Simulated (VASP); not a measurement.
# YRh (Pm-3m) in VASP: further runs, part 2 of 2

VASP 6.6.1. Earlier steps stand in the parts before.

**4. Single point, PBEsol**

This run uses another cell than the first one, of 19.37 Å³/atom.

INCAR reads:

```
SYSTEM = YRh
  PREC = Accurate
  ENCUT = 500
  EDIFF = 1E-6
  ISMEAR = 0
  SIGMA = 0.15
  LREAL = .FALSE.
  LASPH = .TRUE.
  NELM = 120
  ALGO = Normal
  ISIF = 2
  LWAVE = .FALSE.
  LCHARG = .FALSE.
  GGA = PS
  NBANDS = 20
  GGA_COMPAT = .FALSE.
```

KPOINTS reads:

```
regular mesh
0
G
  14 14 14
  0 0 0
```

POSCAR reads:

```
YRh
1.0
    3.3833961201      0.0000000000      0.0000000000
    0.0000000000      3.3833961201      0.0000000000
    0.0000000000      0.0000000000      3.3833961201
Y Rh
1 1
Direct
    0.5000000000      0.5000000000      0.5000000000
    0.0000000000      0.0000000000      0.0000000000
```

Potentials or basis: VASP PAW PBE potentials, release 64 (Y_sv, Rh_pv).

Command:

```
$ cat potpaw_PBE.64/Y_sv/POTCAR potpaw_PBE.64/Rh_pv/POTCAR > POTCAR
$ mpirun -np 1 vasp_std > vasp.out
```

OUTCAR:

```text
SYSTEM = YRh
   PREC = Accurate
   ENCUT = 500
   EDIFF = 1E-6
   ISMEAR = 0
   LREAL = .FALSE.
   LASPH = .TRUE.
   NELM = 120
   ISIF = 2
   GGA = PS

 ion  position               nearest neighbor table
   1  0.500  0.500  0.500-   2 2.93   2 2.93   2 2.93   2 2.93   2 2.93   2 2.93   2 2.93   2 2.93

   2  0.000  0.000  0.000-   1 2.93   1 2.93   1 2.93   1 2.93   1 2.93   1 2.93   1 2.93   1 2.93

  LATTYP: Found a simple cubic cell.
 ALAT       =     3.3833961201

  Lattice vectors:

 A1 = (   3.3833961201,   0.0000000000,   0.0000000000)
 A2 = (   0.0000000000,   3.3833961201,   0.0000000000)
 A3 = (   0.0000000000,   0.0000000000,   3.3833961201)

Analysis of symmetry for initial positions (statically):
=====================================================================
 Subroutine PRICEL returns:
 Original cell was already a primitive cell.

 Routine SETGRP: Setting up the symmetry group for a
 simple cubic supercell.

 Subroutine GETGRP returns: Found 48 space group operations
 (whereof 48 operations were pure point group operations)
 out of a pool of 48 trial point group operations.

The static configuration has the point symmetry O_h .

Analysis of symmetry for dynamics (positions and initial velocities):
=====================================================================
 Subroutine PRICEL returns:
 Original cell was already a primitive cell.

 Routine SETGRP: Setting up the symmetry group for a
 simple cubic supercell.

 Subroutine GETGRP returns: Found 48 space group operations
 (whereof 48 operations were pure point group operations)
 out of a pool of 48 trial point group operations.

The dynamic configuration has the point symmetry O_h .

 Subroutine INISYM returns: Found 48 space group operations
 (whereof 48 operations are pure point group operations),
 and found     1 'primitive' translations

----------------------------------------------------------------------------------------

                                     Primitive cell

  volume of cell :      38.7310

  direct lattice vectors                    reciprocal lattice vectors
     3.383396120  0.000000000  0.000000000     0.295561018  0.000000000  0.000000000
     0.000000000  3.383396120  0.000000000     0.000000000  0.295561018  0.000000000
     0.000000000  0.000000000  3.383396120     0.000000000  0.000000000  0.295561018

  length of vectors
     3.383396120  3.383396120  3.383396120     0.295561018  0.295561018  0.295561018

  position of ions in fractional coordinates (direct lattice)
     0.500000000  0.500000000  0.500000000
     0.000000000  0.000000000  0.000000000

  ion indices of the primitive-cell ions
   primitive index   ion index
                 1           1
                 2           2

----------------------------------------------------------------------------------------

 KPOINTS: regular mesh

Automatic generation of k-mesh.
 Grid dimensions read from file:
 generate k-points for:   14   14   14

 Generating k-lattice:

  Cartesian coordinates                     Fractional coordinates (reciprocal lattice)
     0.021111501  0.000000000  0.000000000     0.071428571  0.000000000  0.000000000
     0.000000000  0.021111501  0.000000000     0.000000000  0.071428571  0.000000000
     0.000000000  0.000000000  0.021111501     0.000000000  0.000000000  0.071428571

  Length of vectors
     0.021111501  0.021111501  0.021111501

  Shift w.r.t. Gamma in fractional coordinates (k-lattice)
     0.000000000  0.000000000  0.000000000

 Subroutine IBZKPT returns following result:
 ===========================================

 Found    120 irreducible k-points:

 Following reciprocal coordinates:
            Coordinates               Weight
  0.000000  0.000000  0.000000      1.000000
  0.071429  0.000000  0.000000      6.000000
  0.142857  0.000000  0.000000      6.000000
  0.214286  0.000000  0.000000      6.000000
  0.285714  0.000000  0.000000      6.000000
  0.357143  0.000000  0.000000      6.000000
[... 16 lines left out ...]
  0.285714  0.214286  0.000000     24.000000
  0.357143  0.214286  0.000000     24.000000
 [... further k-points ...]
   k-points           NKPTS =    120   k-points in BZ     NKDIM =    120   number of bands    NBANDS=     20
   number of dos      NEDOS =    301   number of ions     NIONS =      2
   total plane-waves  NPLWV =  21952
   dimension x,y,z NGX =    28 NGY =   28 NGZ =   28
   dimension x,y,z NGXF=    56 NGYF=   56 NGZF=   56
   ions per type =               1   1
   NGX,Y,Z   is equivalent  to a cutoff of  13.76, 13.76, 13.76 a.u.
   NGXF,Y,Z  is equivalent  to a cutoff of  27.52, 27.52, 27.52 a.u.
 SYSTEM =  YRh
   PREC   = accura    normal or accurate (medium, high low for compatibility)
   ISTART =      0    job   : 0-new  1-cont  2-samecut
   ICHARG =      2    charge: 1-file 2-atom 10-const
   ISPIN  =      1    spin polarized calculation?
   LNONCOLLINEAR =      F non collinear calculations
   LSORBIT =      F    spin-orbit coupling
   LASPH  =      T    aspherical Exc in radial PAW
   ENCUT  =  500.0 eV  36.75 Ry    6.06 a.u.   6.17  6.17  6.17*2*pi/ulx,y,z
   NELM   =    120;   NELMIN=  2; NELMDL= -5     # of ELM steps
   EDIFF  = 0.1E-05   stopping-criterion for ELM
   LREAL  =      F    real-space projection
   EDIFFG = 0.1E-04   stopping-criterion for IOM
   NSW    =      0    number of steps for IOM
   IBRION =     -1    ionic relax: 0-MD 1-quasi-New 2-CG
   NFREE  =      0    steps in history (QN), initial steepest desc. (CG)
   ISIF   =      2    stress and relaxation
   ISYM   =      2    0-nonsym 1-usesym 2-fastsym
   POTIM  = 0.5000    time-step for ionic-motion
   TEBEG  =    0.0;   TEEND  =   0.0 temperature during run
   PSTRESS=    0.0 pullay stress
   NELECT =      26.0000    total number of electrons
   NUPDOWN=      -1.0000    fix difference up-down
   EMIN   =  10.00;   EMAX   =-10.00  energy-range for DOS
   EFERMI =   0.00;   METHOD = LEGACY
   ISMEAR =     0;   SIGMA  =   0.15  broadening in eV -4-tet -1-fermi 0-gaus
   EFERMI_NEDOS =   21; number of points for ismear=-14 and -15
   IALGO  =     38    algorithm
   IMIX   =      4    mixing-type and parameters
     AMIX     =   0.40;   BMIX     =  1.00
     AMIX_MAG =   1.60;   BMIX_MAG =  1.00
  volume/ion in A,a.u.               =      19.37       130.68
  Fermi-wavevector in a.u.,A,eV,Ry     =   1.433441  2.708810 27.956606  2.054753
  Thomas-Fermi vector in A             =   2.552959
   LORBIT       =      0    0 simple, 1 ext, 2 COOP (PROOUT), +10 PAW based schemes
   GGA     = PS    functional components
   LHFCALC =     F    Hartree Fock is set to
   AEXX    =    0.0000 exact exchange contribution
   IVDW    =     0    specifies the selected vdW correction
   LEPSILON=     F    determine dielectric tensor
   LRPA    =     F    only Hartree local field effects (RPA)
 non-spin polarized calculation
 Gauss-broadening in eV      SIGMA  =   0.15
  energy-cutoff  :      500.00
  volume of cell :       38.73
 maximum number of plane-waves:      1021
 NGX is ok and might be reduce to    28
   NGX = 13   NGY = 13   NGZ = 13

 number of electron      26.0000004 magnetization

 Free energy of the ion-electron system (eV)
  ---------------------------------------------------
  ext. energy  EPLUGINS =         0.00000000
  ---------------------------------------------------
  free energy    TOTEN  =       -16.57570395 eV

  energy without entropy =      -16.56163815  energy(sigma->0) =      -16.56867105

 E-fermi :   6.7748     XC(G=0): -11.9518

 val. band max:        6.7524396219   @ k =   0.5000   0.3571   0.2143
 cond. band min:       6.7880416271   @ k =   0.5000   0.5000   0.3571
 fundamental gap:      0.0356020052
 Fermi energy:         6.7748167815

 k-point     1 :       0.0000    0.0000    0.0000
  band No.  band energies     occupation
      1     -39.1404      2.00000
      2     -39.1404      2.00000
      3     -39.1404      2.00000
      4     -35.2107      2.00000
      5     -15.0310      2.00000
      6     -15.0310      2.00000
[... 12 lines left out ...]
     19      14.8598      0.00000
     20      14.8598      0.00000
[... 507 lines left out ...]
 k-point    24 :       0.3571    0.2143    0.0000
  band No.  band energies     occupation
      1     -39.1707      2.00000
      2     -39.1514      2.00000
      3     -39.1367      2.00000
      4     -35.1455      2.00000
      5     -15.4871      2.00000
      6     -15.2171      2.00000
[... 12 lines left out ...]
     19      13.7409      0.00000
     20      17.6140      0.00000

 [... further k-points ...]

------------------------ aborting loop because EDIFF is reached ----------------------------------------

  FORCE on cell =-STRESS in cart. coord.  units (eV):
  Direction    XX          YY          ZZ          XY          YZ          ZX
  --------------------------------------------------------------------------------------
  -------------------------------------------------------------------------------------
  Total       -0.0400513     -0.0400513     -0.0400513      0.0000000      0.0000000      0.0000000
  in kB       -1.6567942     -1.6567942     -1.6567942      0.0000000      0.0000000      0.0000000
  external PRESSURE =      -1.6567942 kB  Pullay stress =       0.0000000 kB

 VOLUME and BASIS-vectors are now :
 -----------------------------------------------------------------------------
  energy-cutoff  :      500.00
  volume of cell :       38.73
      direct lattice vectors                 reciprocal lattice vectors
     3.383396120  0.000000000  0.000000000     0.295561018  0.000000000  0.000000000
     0.000000000  3.383396120  0.000000000     0.000000000  0.295561018  0.000000000
     0.000000000  0.000000000  3.383396120     0.000000000  0.000000000  0.295561018

 POSITION                                       TOTAL-FORCE (eV/Angst)
 -----------------------------------------------------------------------------------
      1.69170      1.69170      1.69170         0.000000      0.000000      0.000000
      0.00000      0.00000      0.00000         0.000000      0.000000      0.000000
 -----------------------------------------------------------------------------------
    total drift:                               -0.000000      0.000000      0.000000

  FREE ENERGIE OF THE ION-ELECTRON SYSTEM (eV)
  ---------------------------------------------------
  free  energy   TOTEN  =       -16.5757039499 eV

  energy  without entropy=      -16.5616381518  energy(sigma->0) =      -16.56867105
```

OSZICAR:

```text
N       E                     dE             d eps       ncg     rms          rms(c)
DAV:   1     0.196698781317E+03    0.19670E+03   -0.14573E+04  4816   0.130E+03
DAV:   2    -0.914808739899E+01   -0.20585E+03   -0.20090E+03  5268   0.369E+02
DAV:   3    -0.169831947442E+02   -0.78351E+01   -0.77513E+01  7628   0.620E+01
DAV:   4    -0.171551678745E+02   -0.17197E+00   -0.17162E+00  5672   0.668E+00
DAV:   5    -0.171591629010E+02   -0.39950E-02   -0.39944E-02  6252   0.755E-01    0.380E+01
DAV:   6    -0.166888385708E+02    0.47032E+00   -0.79452E-01  5612   0.703E+00    0.222E+01
DAV:   7    -0.167404440884E+02   -0.51606E-01   -0.19070E+00  6168   0.577E+00    0.108E+01
DAV:   8    -0.165871969440E+02    0.15325E+00   -0.10837E+00  5404   0.548E+00    0.235E+00
DAV:   9    -0.165760366465E+02    0.11160E-01   -0.73457E-02  5412   0.215E+00    0.107E+00
DAV:  10    -0.165756518652E+02    0.38478E-03   -0.32978E-03  5628   0.432E-01    0.135E-01
DAV:  11    -0.165757064206E+02   -0.54555E-04   -0.17607E-04  5548   0.101E-01    0.139E-01
DAV:  12    -0.165757043031E+02    0.21175E-05   -0.34080E-05  5640   0.423E-02    0.327E-02
DAV:  13    -0.165757039499E+02    0.35324E-06   -0.14473E-06  4880   0.984E-03
   1 F= -.16575704E+02 E0= -.16568671E+02  d E =-.140658E-01
```

Wall time 2.7 min (1 thread of AMD EPYC 7R13, shared host); peak memory 0.24 GiB.

What came out:

```
Free energy            : -16.5757 eV
Pressure               : -0.2 GPa
Band gap on the k mesh : zero (bands 13 and 14 overlap by 0.89 eV)
```

Levels at points of the mesh, in eV from the Fermi level:
| k point | band 9 | band 10 | band 11 | band 12 | band 13 | band 14 | band 15 | band 16 | band 17 | band 18 |
| --- | --- | --- | --- | --- | --- | --- | --- | --- | --- | --- |
| (0.00, 0.00, 0.00) | -4.01 | -4.01 | -1.69 | -1.69 | -1.69 | 2.27 | 2.27 | 6.08 | 6.08 | 6.08 |
| (0.50, 0.00, 0.00) | -2.98 | -2.52 | -1.83 | -1.83 | -1.35 | 0.36 | 0.48 | 2.37 | 2.37 | 5.18 |
| (0.50, 0.50, 0.00) | -3.86 | -2.69 | -2.69 | -0.68 | 0.26 | 1.88 | 1.88 | 2.97 | 5.53 | 5.53 |
| (0.50, 0.50, 0.50) | -2.44 | -2.44 | -1.05 | -1.05 | -1.05 | -0.63 | -0.63 | 5.07 | 7.04 | 7.04 |

Caveat: the PAW data sets were made with another functional, which shifts forces and pressure a little.

**5. Overview**

| cell | k mesh | smearing | gap on the mesh (eV) | pressure (GPa) |
| --- | --- | --- | --- | --- |
| a = 3.407 Å, 2 atoms | 6 × 6 × 6 | gaussian 0.1 eV | none | -2.7 |
| a = 3.383 Å, 2 atoms | 12 × 12 × 12 | gaussian 0.1 eV | none | -0.1 |
| a = 3.383 Å, 2 atoms | 14 × 14 × 14 | gaussian 0.15 eV | none | -0.2 |

Alike in all rows: task single point; level PBEsol; potentials or basis VASP PAW PBE potentials, release 64 (Y_sv, Rh_pv); no spin polarisation; cutoff (eV) 500.

Caveats: the PAW data sets were made with another functional, which shifts forces and pressure a little.

Total energies depend on the potentials used, so only differences within one code and one set of settings carry meaning.

The gap in the log of VASP goes by the Fermi energy; the results here count the filled bands.